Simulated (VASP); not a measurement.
Write the native input for VASP 6.6.1 that does the following.

```yaml
Task: single point
Functional: PBE
Potentials_or_basis: VASP PAW PBE potentials, release 64 (La, Sb)
Cutoff: 520 eV
k_mesh: 5 × 5 × 6
Occupations: fermi-dirac, width 0.06 eV
Spin: no spin polarisation
Dipole_correction: no
Further_INCAR_settings: ALGO = Normal; EDIFF = 1e-06; NBANDS = 15
```

The structure of LaSb lies in POSCAR:

```
LaSb
1.0
    4.1704960000      0.0000000000      0.0000000000
    0.0000000000      4.1704960000      0.0000000000
    0.0000000000      0.0000000000      3.5037070000
La Sb
1 1
Direct
    0.0005970000     -0.0041140000     -0.0009000000
    0.4994140000      0.4999240000      0.4989890000
```

The cell comes from a database or a generator and needn't be the stable form of this composition.

The cell isn't the ideal one: atoms moved at random, drawn with an rms of 0.02 Å.

One way to write it, as run:

INCAR

```
  PREC = Accurate
  ENCUT = 520
  EDIFF = 1E-6
  ISMEAR = -1
  SIGMA = 0.06
  LREAL = F
  LASPH = T
  NELM = 100
  ALGO = Normal
  ISIF = 2
  LWAVE = F
  LCHARG = F
  GGA = PE
  NBANDS = 15
```

KPOINTS

```
Automatic mesh
0
Gamma
  5 5 6
```

Potentials or basis: VASP PAW PBE potentials, release 64 (La, Sb).

The run is started by

```bash
$ cat potpaw_PBE.64/La/POTCAR potpaw_PBE.64/Sb/POTCAR > POTCAR
$ mpirun -np 1 vasp_std > vasp.out
```

It gave:

```yaml
Pressure: 0.0 GPa
Largest_force: 0.051 eV/Å
Band_gap_on_the_k_mesh: none (metal or under the smearing width)
```

Run time: 44 s on 1 thread of AMD EPYC 7R13 Processor (Zen 3), with other jobs on the host, peak memory 0.21 GiB.
